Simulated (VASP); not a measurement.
**Ni: relaxation of cell and atoms with PBE**

The system is Ni.

```
Ni
1.0
     0.00000    1.75559    1.75559
     1.75559    0.00000    1.75559
     1.75559    1.75559    0.00000
Ni
1
Direct
  0.00000 0.00000 0.00000
```

```
Program                : VASP 6.6.1
Task                   : relaxation of cell and atoms
Functional             : PBE
Potentials or basis    : VASP PAW PBE potentials, release 64 (Ni)
Cutoff                 : 520 eV
k mesh                 : 20 × 20 × 20
Occupations            : gaussian, width 0.1 eV
Spin                   : no spin polarisation
Further INCAR settings : ALGO = Normal; EDIFF = 1e-07; IBRION = 2; EDIFFG = -0.002; NSW = 80; ISIF = 3
```

```
Relaxed volume                         : 10.82 Å³/atom
Relaxed cell                           : a = 2.483 Å, b = 2.483 Å, c = 2.483 Å, α = 60.00°, β = 60.00°, γ = 60.00°
Space group after relaxing (to 0.05 Å) : Fm-3m (No. 225)
Energy gained by relaxing              : 0.0 meV/atom
Ionic steps                            : 3
Pressure after relaxing                : 0.0 GPa
Band gap on the k mesh                 : none (metal or under the smearing width)
```

Final structure:
```
Ni
1.0
     0.00000    1.75571    1.75571
     1.75571    0.00000    1.75571
     1.75571    1.75571    0.00000
Ni
1
Direct
  0.00000 0.00000 0.00000
```

Levels at points of the mesh, in eV from the Fermi level:
| k point | band 1 | band 2 | band 3 | band 4 | band 5 | band 6 | band 7 | band 8 | band 9 |
| --- | --- | --- | --- | --- | --- | --- | --- | --- | --- |
| (0.00, 0.00, 0.00) | -8.87 | -1.85 | -1.85 | -1.85 | -0.75 | -0.75 | 23.88 | 27.86 | 27.86 |
| (0.50, 0.00, 0.00) | -4.44 | -1.90 | -1.90 | -0.14 | -0.01 | -0.01 | 6.12 | 22.38 | 25.01 |
| (0.50, 0.50, 0.00) | -4.29 | -3.70 | -0.02 | 0.18 | 0.18 | 2.63 | 9.59 | 15.08 | 15.08 |

It took 97 s on 1 thread of AMD EPYC 7R43 64-Core Processor (Zen 3), on a shared host, peak memory 0.1 GiB.

Caveat: the run has no spin polarisation. Spin polarisation is off, so any magnetic state and its effect on volume and gap are missing.
